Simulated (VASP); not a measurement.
# BaCuGe in VASP: further runs, part 2 of 3

VASP 6.6.1. The steps go on from the part before.

## Step 3: Electric field gradients, r2SCAN

The input, POSCAR:

```
BaCuGe
1.0
    4.2343221827      0.0000000000      0.0000000000
   -2.1171610913      3.6670305780      0.0000000000
    0.0000000000      0.0000000000      5.0455039300
Ba Cu Ge
1 1 1
Direct
    0.0000000000      0.0000000000      0.0000000000
    0.3333333333      0.6666666667      0.5000000000
    0.6666666667      0.3333333333      0.5000000000
```

The input, INCAR.step1:

```
  PREC = Accurate
  ENCUT = 520
  ISMEAR = -1
  SIGMA = 0.05
  LREAL = False
  LASPH = True
  NELM = 80
  NBANDS = 24
  GGA = PE
  ALGO = Normal
  EDIFF = 1E-4
  LWAVE = True
  LCHARG = False
```

The input, INCAR.step2:

```
  PREC = Accurate
  ENCUT = 520
  EDIFF = 1E-8
  ISMEAR = -1
  SIGMA = 0.05
  LREAL = False
  LASPH = True
  NELM = 80
  ALGO = Normal
  ISIF = 2
  LWAVE = False
  LCHARG = False
  METAGGA = R2SCAN
  LMIXTAU = True
  LEFG = True
  NBANDS = 24
  ISTART = 1
```

The input, KPOINTS:

```
Automatic mesh
0
Gamma
  8 8 6
```

Potentials or basis: VASP PAW PBE potentials, release 64 (Ba_sv, Cu, Ge_d).

Started as:

```console
$ cat potpaw_PBE.64/Ba_sv/POTCAR potpaw_PBE.64/Cu/POTCAR potpaw_PBE.64/Ge_d/POTCAR > POTCAR
$ cp INCAR.step1 INCAR
$ mpirun -np 1 vasp_std > vasp.out
$ cp INCAR.step2 INCAR
$ mpirun -np 1 vasp_std > vasp.out
```

OUTCAR:

```text
PREC = Accurate
   ENCUT = 520
   EDIFF = 1E-8
   ISMEAR = -1
   LREAL = False
   LASPH = True
   NELM = 80
   ISIF = 2
   METAGGA = R2SCAN
   ISTART = 1

 ion  position               nearest neighbor table
   1  0.000  0.000  0.000-   2 3.51   3 3.51   2 3.51   3 3.51   2 3.51   2 3.51   3 3.51   3 3.51
                             3 3.51   3 3.51   2 3.51   2 3.51
   2  0.333  0.667  0.500-   3 2.44   3 2.44   3 2.44   1 3.51   1 3.51   1 3.51   1 3.51   1 3.51
                             1 3.51
   3  0.667  0.333  0.500-   2 2.44   2 2.44   2 2.44   1 3.51   1 3.51   1 3.51   1 3.51   1 3.51
                             1 3.51

  LATTYP: Found a hexagonal cell.
 ALAT       =     4.2343221827
 C/A-ratio  =     1.1915729867

  Lattice vectors:

 A1 = (   4.2343221827,   0.0000000000,   0.0000000000)
 A2 = (  -2.1171610913,   3.6670305780,   0.0000000000)
 A3 = (   0.0000000000,   0.0000000000,   5.0455039300)

Analysis of symmetry for initial positions (statically):
=====================================================================
 Subroutine PRICEL returns:
 Original cell was already a primitive cell.

 Routine SETGRP: Setting up the symmetry group for a
 hexagonal supercell.

 Subroutine GETGRP returns: Found 12 space group operations
 (whereof 12 operations were pure point group operations)
 out of a pool of 24 trial point group operations.

The static configuration has the point symmetry D_3h.

Analysis of symmetry for dynamics (positions and initial velocities):
=====================================================================
 Subroutine PRICEL returns:
 Original cell was already a primitive cell.

 Routine SETGRP: Setting up the symmetry group for a
 hexagonal supercell.

 Subroutine GETGRP returns: Found 12 space group operations
 (whereof 12 operations were pure point group operations)
 out of a pool of 24 trial point group operations.

The dynamic configuration has the point symmetry D_3h.

 Subroutine INISYM returns: Found 12 space group operations
 (whereof 12 operations are pure point group operations),
 and found     1 'primitive' translations

----------------------------------------------------------------------------------------

                                     Primitive cell

  volume of cell :      78.3435

  direct lattice vectors                    reciprocal lattice vectors
     4.234322183  0.000000000  0.000000000     0.236165307  0.136350104  0.000000000
    -2.117161091  3.667030578  0.000000000     0.000000000  0.272700208  0.000000000
     0.000000000  0.000000000  5.045503930     0.000000000  0.000000000  0.198196258

  length of vectors
     4.234322183  4.234322183  5.045503930     0.272700208  0.272700208  0.198196258

  position of ions in fractional coordinates (direct lattice)
     0.000000000  0.000000000  0.000000000
     0.333333333  0.666666667  0.500000000
     0.666666667  0.333333333  0.500000000

  ion indices of the primitive-cell ions
   primitive index   ion index
[... 83 lines left out ...]
   POTIM  = 0.5000    time-step for ionic-motion
   TEBEG  =    0.0;   TEEND  =   0.0 temperature during run
   PSTRESS=    0.0 pullay stress
   NELECT =      35.0000    total number of electrons
   NUPDOWN=      -1.0000    fix difference up-down
   EMIN   =  10.00;   EMAX   =-10.00  energy-range for DOS
   EFERMI =   0.00;   METHOD = LEGACY
   ISMEAR =    -1;   SIGMA  =   0.05  broadening in eV -4-tet -1-fermi 0-gaus
   EFERMI_NEDOS =   21; number of points for ismear=-14 and -15
   IALGO  =     38    algorithm
   IMIX   =      4    mixing-type and parameters
     AMIX     =   0.40;   BMIX     =  1.00
     AMIX_MAG =   1.60;   BMIX_MAG =  1.00
  volume/ion in A,a.u.               =      26.11       176.23
  Fermi-wavevector in a.u.,A,eV,Ry     =   1.251497  2.364987 21.310057  1.566245
  Thomas-Fermi vector in A             =   2.385442
   LORBIT       =      0    0 simple, 1 ext, 2 COOP (PROOUT), +10 PAW based schemes
   METAGGA = R2SCAN    functional components
   LHFCALC =     F    Hartree Fock is set to
   AEXX    =    0.0000 exact exchange contribution
   IVDW    =     0    specifies the selected vdW correction
   LEPSILON=     F    determine dielectric tensor
   LRPA    =     F    only Hartree local field effects (RPA)
 non-spin polarized calculation
  energy-cutoff  :      520.00
  volume of cell :       78.34
 maximum number of plane-waves:      2138
 NGX is ok and might be reduce to    32
   NGX = 15   NGY = 15   NGZ = 19

 number of electron      34.9999978 magnetization

 Free energy of the ion-electron system (eV)
  ---------------------------------------------------
  ext. energy  EPLUGINS =         0.00000000
  ---------------------------------------------------
  free energy    TOTEN  =       -52.33261404 eV

  energy without entropy =      -52.31924713  energy(sigma->0) =      -52.32593058

 E-fermi :   3.6112     XC(G=0): -10.3245

 val. band max:        3.5765453366   @ k =   0.3750   0.2500   0.1667
 cond. band min:       3.7257686564   @ k =   0.1250  -0.0000   0.0000
 fundamental gap:      0.1492233198
 Fermi energy:         3.6112346379

 k-point     1 :       0.0000    0.0000    0.0000
  band No.  band energies     occupation
      1     -24.9884      2.00000
      2     -20.5355      2.00000
      3     -20.5355      2.00000
      4     -20.4896      2.00000
      5     -20.4896      2.00000
      6     -20.4867      2.00000
[... 637 lines left out ...]
     23       9.5718      0.00000
     24      10.0663      0.00000

 [... further k-points ...]

------------------------ aborting loop because EDIFF is reached ----------------------------------------

  FORCE on cell =-STRESS in cart. coord.  units (eV):
  Direction    XX          YY          ZZ          XY          YZ          ZX
  --------------------------------------------------------------------------------------
  -------------------------------------------------------------------------------------
  Total        0.0440052      0.0440052     -0.0217445      0.0000000     -0.0000000      0.0000000
  in kB        0.8999350      0.8999350     -0.4446902      0.0000000     -0.0000000      0.0000000
  external PRESSURE =       0.4517266 kB  Pullay stress =       0.0000000 kB

 VOLUME and BASIS-vectors are now :
 -----------------------------------------------------------------------------
  energy-cutoff  :      520.00
  volume of cell :       78.34
      direct lattice vectors                 reciprocal lattice vectors
     4.234322183  0.000000000  0.000000000     0.236165307  0.136350104  0.000000000
    -2.117161091  3.667030578  0.000000000     0.000000000  0.272700208  0.000000000
     0.000000000  0.000000000  5.045503930     0.000000000  0.000000000  0.198196258

 POSITION                                       TOTAL-FORCE (eV/Angst)
 -----------------------------------------------------------------------------------
      0.00000      0.00000      0.00000        -0.000000     -0.000000      0.000000
     -0.00000      2.44469      2.52275         0.000000     -0.000000      0.000000
      2.11716      1.22234      2.52275        -0.000000      0.000000      0.000000
 -----------------------------------------------------------------------------------
    total drift:                                0.000022     -0.000012      0.000000

  FREE ENERGIE OF THE ION-ELECTRON SYSTEM (eV)
  ---------------------------------------------------
  free  energy   TOTEN  =       -52.3326140422 eV

  energy  without entropy=      -52.3192471277  energy(sigma->0) =      -52.32593058

 Electric field gradients (V/A^2)
---------------------------------------------------------------------
 ion       V_xx      V_yy      V_zz      V_xy      V_xz      V_yz
---------------------------------------------------------------------
   1      67.744    67.745  -135.489     0.000    -0.000     0.000
   2     -11.437   -11.433    22.870     0.003     0.000    -0.000
   3      31.680    31.676   -63.356    -0.004     0.000    -0.000
---------------------------------------------------------------------

 Electric field gradients after diagonalization (V/A^2)
 (convention: |V_zz| > |V_xx| > |V_yy|)
----------------------------------------------------------------------
 ion       V_xx      V_yy      V_zz     asymmetry (V_yy - V_xx)/ V_zz
----------------------------------------------------------------------
   1      67.745    67.744  -135.489       0.000
   2     -11.439   -11.431    22.870       0.000
   3      31.683    31.674   -63.356       0.000
----------------------------------------------------------------------

           NMR quadrupolar parameters

 Cq : quadrupolar parameter    Cq=e*Q*V_zz/h
 eta: asymmetry parameters     (V_yy - V_xx)/ V_zz
 Q  : nuclear electric quadrupole moment in mb (millibarn)
----------------------------------------------------------------------
 ion       Cq(MHz)       eta       Q (mb)
----------------------------------------------------------------------
   1      -0.328       0.000       1.000
   2       0.055       0.000       1.000
   3      -0.153       0.000       1.000
----------------------------------------------------------------------
```

Run time: 2.9 min. Hardware: 1 thread of Intel Xeon 6975P-C (Granite Rapids), shared host; peak memory 0.26 GiB.

Results:

```yaml
Free_energy: -52.3326 eV
Pressure: 0.0 GPa
Band_gap_on_the_k_mesh: zero (an odd number of electrons rules out a gap without spin polarisation)
Largest_electric_field_gradient_by_atom: Ba -135.5; Cu +22.9; Ge -63.4 V/Å²
```

Levels at points of the mesh, in eV from the Fermi level:
```csv
k point,band 16,band 17,band 18,band 19,band 20,band 21
"(0.00, 0.00, 0.00)",-0.29,0.87,1.17,1.17,2.88,4.87
"(0.50, 0.00, 0.00)",-2.61,-0.52,0.14,1.06,3.50,4.38
"(0.00, 0.00, 0.50)",-2.58,2.00,2.00,3.03,3.18,3.18
"(0.50, 0.00, 0.50)",-2.59,-0.63,-0.46,1.04,3.95,4.82
```

Electric field gradients, principal values (V/Å²):
```
atom    least   middle  greatest (by size)
1 Ba   67.744   67.745            -135.489
2 Cu  -11.431  -11.439              22.870
3 Ge   31.674   31.683             -63.356
```

Caveat: without QUAD_EFG the Cq values of the log hold for a quadrupole moment of 1 mb, not for the nuclei; the PAW data sets were made with another functional, which shifts forces and pressure a little; spin-orbit coupling is left out, which moves the levels of the heavy elements.

(Continued in part 3 of 3.)

The gap in the log of VASP goes by the Fermi energy; the results here count the filled bands.